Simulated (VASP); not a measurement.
# CdS (Greenockite) (P6_3mc) in VASP: further runs

The runs below take CdS (Greenockite) through single point, with r2SCAN.

Everything below comes from runs of VASP 6.6.1. Logs are shortened: lines on timing, memory, paths and dates and some standing lists are left out, and cuts for length are marked.

**The experiment to reproduce.**

From “Isotope dependence of band-gap energy”, 2008, arxiv:0807.2152, for a bulk crystal of CdS: band gap 2.5809 ± 0.0002 eV.

The runs below are set against these values where they give the same quantity.

## 1. Starting point

It takes space group P6_3mc (No. 186, hexagonal). Conventional cell: a = 4.144 Å, b = 4.144 Å, c = 6.800 Å, α = 90.00°, β = 90.00°, γ = 120.00°. Cd (site symmetry 3m) has 4 S at 2.54 to 2.55 Å as nearest neighbours. S (site symmetry 3m) is surrounded by 4 Cd at 2.54 to 2.55 Å.

## 2. Single point, r2SCAN

Contents of POSCAR:

```
CdS
1.0
    4.1441553109      0.0000000000      0.0000000000
   -2.0720776554      3.5889437764      0.0000000000
    0.0000000000      0.0000000000      6.7997067932
Cd S
2 2
Direct
    0.3333333333      0.6666666667      0.0001983171
    0.6666666667      0.3333333333      0.5001983171
    0.3333333333      0.6666666667      0.3748016829
    0.6666666667      0.3333333333      0.8748016829
```

Contents of INCAR.step1:

```
SYSTEM = CdS
PREC = Accurate
ENCUT = 520
ISMEAR = 0
SIGMA = 0.01
LREAL = .False.
LASPH = .True.
NELM = 60
NBANDS = 26
GGA = PE
ALGO = Normal
EDIFF = 1E-4
LWAVE = .True.
LCHARG = .False.
```

Contents of INCAR.step2:

```
SYSTEM = CdS
PREC = Accurate
ENCUT = 520
EDIFF = 1E-6
ISMEAR = 0
SIGMA = 0.01
LREAL = .False.
LASPH = .True.
NELM = 60
ALGO = Normal
ISIF = 2
LWAVE = .False.
LCHARG = .False.
METAGGA = R2SCAN
LMIXTAU = .True.
NBANDS = 26
ISTART = 1
```

Contents of KPOINTS:

```
regular mesh
0
Gamma
  6 6 4
  0 0 0
```

Potentials or basis: VASP PAW PBE potentials, release 64 (Cd, S).

Run with:

```bash
> cat potpaw_PBE.64/Cd/POTCAR potpaw_PBE.64/S/POTCAR > POTCAR
> cp INCAR.step1 INCAR
> mpirun -np 1 vasp_std > vasp.out
> cp INCAR.step2 INCAR
> mpirun -np 1 vasp_std > vasp.out
```

OUTCAR:

```text
SYSTEM = CdS
   PREC = Accurate
   ENCUT = 520
   EDIFF = 1E-6
   ISMEAR = 0
   LREAL = .False.
   LASPH = .True.
   NELM = 60
   ISIF = 2
   METAGGA = R2SCAN
   ISTART = 1

 ion  position               nearest neighbor table
   1  0.333  0.667  0.000-   4 2.54   4 2.54   4 2.54   3 2.55
   2  0.667  0.333  0.500-   3 2.54   3 2.54   3 2.54   4 2.55
   3  0.333  0.667  0.375-   2 2.54   2 2.54   2 2.54   1 2.55
   4  0.667  0.333  0.875-   1 2.54   1 2.54   1 2.54   2 2.55

  LATTYP: Found a hexagonal cell.
 ALAT       =     4.1441553109
 C/A-ratio  =     1.6407943919

  Lattice vectors:

 A1 = (   4.1441553109,   0.0000000000,   0.0000000000)
 A2 = (  -2.0720776554,   3.5889437764,   0.0000000000)
 A3 = (   0.0000000000,   0.0000000000,   6.7997067932)

Analysis of symmetry for initial positions (statically):
=====================================================================
 Subroutine PRICEL returns:
 Original cell was already a primitive cell.

 Routine SETGRP: Setting up the symmetry group for a
 hexagonal supercell.

 Subroutine GETGRP returns: Found 12 space group operations
 (whereof  6 operations were pure point group operations)
 out of a pool of 24 trial point group operations.

The static configuration has the point symmetry C_3v.
 The point group associated with its full space group is C_6v.

Analysis of symmetry for dynamics (positions and initial velocities):
=====================================================================
 Subroutine PRICEL returns:
 Original cell was already a primitive cell.

 Routine SETGRP: Setting up the symmetry group for a
 hexagonal supercell.

 Subroutine GETGRP returns: Found 12 space group operations
 (whereof  6 operations were pure point group operations)
 out of a pool of 24 trial point group operations.

The dynamic configuration has the point symmetry C_3v.
 The point group associated with its full space group is C_6v.

 Subroutine INISYM returns: Found 12 space group operations
 (whereof  6 operations are pure point group operations),
 and found     1 'primitive' translations

----------------------------------------------------------------------------------------

                                     Primitive cell

  volume of cell :     101.1330

  direct lattice vectors                    reciprocal lattice vectors
     4.144155311  0.000000000  0.000000000     0.241303698  0.139316755  0.000000000
    -2.072077655  3.588943776  0.000000000     0.000000000  0.278633510  0.000000000
[... 88 lines left out ...]
   NSW    =      0    number of steps for IOM
   IBRION =     -1    ionic relax: 0-MD 1-quasi-New 2-CG
   NFREE  =      0    steps in history (QN), initial steepest desc. (CG)
   ISIF   =      2    stress and relaxation
   ISYM   =      2    0-nonsym 1-usesym 2-fastsym
   POTIM  = 0.5000    time-step for ionic-motion
   TEBEG  =    0.0;   TEEND  =   0.0 temperature during run
   PSTRESS=    0.0 pullay stress
   NELECT =      36.0000    total number of electrons
   NUPDOWN=      -1.0000    fix difference up-down
   EMIN   =  10.00;   EMAX   =-10.00  energy-range for DOS
   EFERMI =   0.00;   METHOD = LEGACY
   ISMEAR =     0;   SIGMA  =   0.01  broadening in eV -4-tet -1-fermi 0-gaus
   EFERMI_NEDOS =   21; number of points for ismear=-14 and -15
   IALGO  =     38    algorithm
   IMIX   =      4    mixing-type and parameters
     AMIX     =   0.40;   BMIX     =  1.00
     AMIX_MAG =   1.60;   BMIX_MAG =  1.00
  volume/ion in A,a.u.               =      25.28       170.62
  Fermi-wavevector in a.u.,A,eV,Ry     =   1.160232  2.192520 18.315312  1.346137
  Thomas-Fermi vector in A             =   2.296816
   LORBIT       =      0    0 simple, 1 ext, 2 COOP (PROOUT), +10 PAW based schemes
   METAGGA = R2SCAN    functional components
   LHFCALC =     F    Hartree Fock is set to
   AEXX    =    0.0000 exact exchange contribution
   IVDW    =     0    specifies the selected vdW correction
   LEPSILON=     F    determine dielectric tensor
   LRPA    =     F    only Hartree local field effects (RPA)
 non-spin polarized calculation
 Gauss-broadening in eV      SIGMA  =   0.01
  energy-cutoff  :      520.00
  volume of cell :      101.13
 maximum number of plane-waves:      2750
 NGX is ok and might be reduce to    32
   NGX = 15   NGY = 15   NGZ = 25

 number of electron      36.0000001 magnetization

 Free energy of the ion-electron system (eV)
  ---------------------------------------------------
  ext. energy  EPLUGINS =         0.00000000
  ---------------------------------------------------
  free energy    TOTEN  =       -59.37851669 eV

  energy without entropy =      -59.37851669  energy(sigma->0) =      -59.37851669

 E-fermi :   0.9749     XC(G=0):  -9.6335

 val. band max:        0.8978157012   @ k =   0.0000   0.0000   0.0000
 cond. band min:       2.5164138714   @ k =   0.0000   0.0000   0.0000
 fundamental gap:      1.6185981702
 Fermi energy:         0.9749304585

 k-point     1 :       0.0000    0.0000    0.0000
  band No.  band energies     occupation
      1     -11.8726      2.00000
      2     -11.4599      2.00000
      3      -6.9980      2.00000
      4      -6.9856      2.00000
      5      -6.9856      2.00000
      6      -6.8977      2.00000
[... 598 lines left out ...]
     25      10.6554      0.00000
     26      10.6554      0.00000

------------------------ aborting loop because EDIFF is reached ----------------------------------------

  FORCE on cell =-STRESS in cart. coord.  units (eV):
  Direction    XX          YY          ZZ          XY          YZ          ZX
  --------------------------------------------------------------------------------------
  -------------------------------------------------------------------------------------
  Total        0.4731361      0.4731361      0.1766383      0.0000000      0.0000000      0.0000000
  in kB        7.4955551      7.4955551      2.7983533      0.0000000      0.0000000      0.0000000
  external PRESSURE =       5.9298212 kB  Pullay stress =       0.0000000 kB

 VOLUME and BASIS-vectors are now :
 -----------------------------------------------------------------------------
  energy-cutoff  :      520.00
  volume of cell :      101.13
      direct lattice vectors                 reciprocal lattice vectors
     4.144155311  0.000000000  0.000000000     0.241303698  0.139316755  0.000000000
    -2.072077655  3.588943776  0.000000000     0.000000000  0.278633510  0.000000000
     0.000000000  0.000000000  6.799706793     0.000000000  0.000000000  0.147065165

 POSITION                                       TOTAL-FORCE (eV/Angst)
 -----------------------------------------------------------------------------------
     -0.00000      2.39263      0.00135        -0.000000      0.000000      0.000868
      2.07208      1.19631      3.40120         0.000000     -0.000000      0.000868
     -0.00000      2.39263      2.54854         0.000000      0.000000     -0.000868
      2.07208      1.19631      5.94839        -0.000000     -0.000000     -0.000868
 -----------------------------------------------------------------------------------
    total drift:                               -0.000000     -0.000000      0.003136

  FREE ENERGIE OF THE ION-ELECTRON SYSTEM (eV)
  ---------------------------------------------------
  free  energy   TOTEN  =       -59.3785166943 eV

  energy  without entropy=      -59.3785166943  energy(sigma->0) =      -59.37851669
```

Wall time 3 min (1 thread of Intel Xeon Platinum 8259CL at 2.50GHz (Skylake/Cascade Lake), shared host); peak memory 0.26 GiB.

Results:

```yaml
Free_energy: -59.3785 eV
Pressure: 0.6 GPa
Band_gap_on_the_k_mesh: 1.62 eV, direct
```

Stress tensor (GPa, compression positive):
```
0.75 0.00 0.00
0.00 0.75 0.00
0.00 0.00 0.28
```

Caveat: the PAW data sets were made with another functional, which shifts forces and pressure a little.

## 3. Single point, r2SCAN

This run uses another cell than the first one, of 25.42 Å³/atom, 1.005 times its volume.

Contents of POSCAR:

```
CdS
1.0
    4.1649802119      0.0000000000      0.0000000000
   -2.0824901059      3.6069786698      0.0000000000
    0.0000000000      0.0000000000      6.7671194311
Cd S
2 2
Direct
    0.3333333333      0.6666666667     -0.0009648014
    0.6666666667      0.3333333333      0.4990351986
    0.3333333333      0.6666666667      0.3759648014
    0.6666666667      0.3333333333      0.8759648014
```

Contents of INCAR.step1:

```
PREC = Accurate
ENCUT = 520
ISMEAR = 0
SIGMA = 0.01
LREAL = F
LASPH = T
NELM = 100
NBANDS = 26
GGA = PE
ALGO = Normal
EDIFF = 1E-4
LWAVE = T
LCHARG = F
```

Contents of INCAR.step2:

```
PREC = Accurate
ENCUT = 520
EDIFF = 1E-6
ISMEAR = 0
SIGMA = 0.01
LREAL = F
LASPH = T
NELM = 100
ALGO = Normal
ISIF = 2
LWAVE = F
LCHARG = T
METAGGA = R2SCAN
LMIXTAU = T
LELF = T
LVHAR = T
NBANDS = 26
ISTART = 1
```

Contents of KPOINTS:

```
regular mesh
0
Gamma
  6 6 4
```

Potentials or basis: VASP PAW PBE potentials, release 64 (Cd, S).

Run with:

```bash
> cat potpaw_PBE.64/Cd/POTCAR potpaw_PBE.64/S/POTCAR > POTCAR
> cp INCAR.step1 INCAR
> mpirun -np 1 vasp_std > vasp.out
> cp INCAR.step2 INCAR
> mpirun -np 1 vasp_std > vasp.out
```

OUTCAR:

```text
PREC = Accurate
   ENCUT = 520
   EDIFF = 1E-6
   ISMEAR = 0
   LREAL = F
   LASPH = T
   NELM = 100
   ISIF = 2
   METAGGA = R2SCAN
   ISTART = 1

 ion  position               nearest neighbor table
   1  0.333  0.667  0.999-   4 2.54   4 2.54   4 2.54   3 2.55
   2  0.667  0.333  0.499-   3 2.54   3 2.54   3 2.54   4 2.55
   3  0.333  0.667  0.376-   2 2.54   2 2.54   2 2.54   1 2.55
   4  0.667  0.333  0.876-   1 2.54   1 2.54   1 2.54   2 2.55

  LATTYP: Found a hexagonal cell.
 ALAT       =     4.1649802119
 C/A-ratio  =     1.6247662862

  Lattice vectors:

 A1 = (   4.1649802119,   0.0000000000,   0.0000000000)
 A2 = (  -2.0824901059,   3.6069786698,   0.0000000000)
 A3 = (   0.0000000000,   0.0000000000,   6.7671194311)

Analysis of symmetry for initial positions (statically):
=====================================================================
 Subroutine PRICEL returns:
 Original cell was already a primitive cell.

 Routine SETGRP: Setting up the symmetry group for a
 hexagonal supercell.
[... 167 lines left out ...]
  free energy    TOTEN  =       -59.38096151 eV

  energy without entropy =      -59.38096151  energy(sigma->0) =      -59.38096151

 E-fermi :   0.8976     XC(G=0):  -9.6070

 val. band max:        0.8416169699   @ k =   0.0000   0.0000   0.0000
 cond. band min:       2.4671036200   @ k =   0.0000   0.0000   0.0000
 fundamental gap:      1.6254866501
 Fermi energy:         0.8975503319

 k-point     1 :       0.0000    0.0000    0.0000
  band No.  band energies     occupation
      1     -11.8848      2.00000
      2     -11.4713      2.00000
      3      -7.0177      2.00000
      4      -7.0129      2.00000
      5      -7.0129      2.00000
      6      -6.9266      2.00000
[... 598 lines left out ...]
     25      10.6079      0.00000
     26      10.6079      0.00000

------------------------ aborting loop because EDIFF is reached ----------------------------------------

  FORCE on cell =-STRESS in cart. coord.  units (eV):
  Direction    XX          YY          ZZ          XY          YZ          ZX
  --------------------------------------------------------------------------------------
  -------------------------------------------------------------------------------------
  Total        0.1751996      0.1751996      0.1762375      0.0000000     -0.0000000      0.0000000
  in kB        2.7611080      2.7611080      2.7774647      0.0000000     -0.0000000      0.0000000
  external PRESSURE =       2.7665602 kB  Pullay stress =       0.0000000 kB

 VOLUME and BASIS-vectors are now :
 -----------------------------------------------------------------------------
  energy-cutoff  :      520.00
  volume of cell :      101.66
      direct lattice vectors                 reciprocal lattice vectors
     4.164980212  0.000000000  0.000000000     0.240097179  0.138620171  0.000000000
    -2.082490106  3.606978670  0.000000000     0.000000000  0.277240342  0.000000000
     0.000000000  0.000000000  6.767119431     0.000000000  0.000000000  0.147773364

 POSITION                                       TOTAL-FORCE (eV/Angst)
 -----------------------------------------------------------------------------------
     -0.00000      2.40465      6.76059         0.000000      0.000000     -0.000256
      2.08249      1.20233      3.37703        -0.000000     -0.000000     -0.000256
     -0.00000      2.40465      2.54420         0.000000      0.000000      0.000256
      2.08249      1.20233      5.92776         0.000000     -0.000000      0.000256
 -----------------------------------------------------------------------------------
    total drift:                               -0.000000     -0.000000     -0.007712

  FREE ENERGIE OF THE ION-ELECTRON SYSTEM (eV)
  ---------------------------------------------------
  free  energy   TOTEN  =       -59.3809615141 eV

  energy  without entropy=      -59.3809615141  energy(sigma->0) =      -59.38096151
```

Wall time 2.3 min (1 thread of Intel Xeon Platinum 8259CL at 2.50GHz (Skylake/Cascade Lake), shared host); peak memory 0.25 GiB.

What came out:

```yaml
Free_energy: -59.3810 eV
Pressure: 0.3 GPa
Band_gap_on_the_k_mesh: 1.63 eV, direct
```

Levels at points of the mesh, in eV from the valence-band top:
```
           k point  band 14  band 15  band 16  band 17  band 18  band 19  band 20  band 21  band 22  band 23
(0.00, 0.00, 0.00)    -0.74    -0.74    -0.04     0.00     0.00     1.63     3.22     6.99     6.99     7.33
(0.50, 0.00, 0.00)    -3.45    -2.60    -1.85    -1.26    -0.74     4.15     4.25     5.43     6.84     7.51
(0.00, 0.00, 0.50)    -2.41    -0.38    -0.38    -0.38    -0.38     3.26     3.26     6.62     6.62     7.33
(0.50, 0.00, 0.50)    -4.07    -1.33    -1.33    -1.30    -1.30     3.87     3.87     5.79     5.79     8.34
```

Caveat: the PAW data sets were made with another functional, which shifts forces and pressure a little.

(Continued in part 2 of 2.)
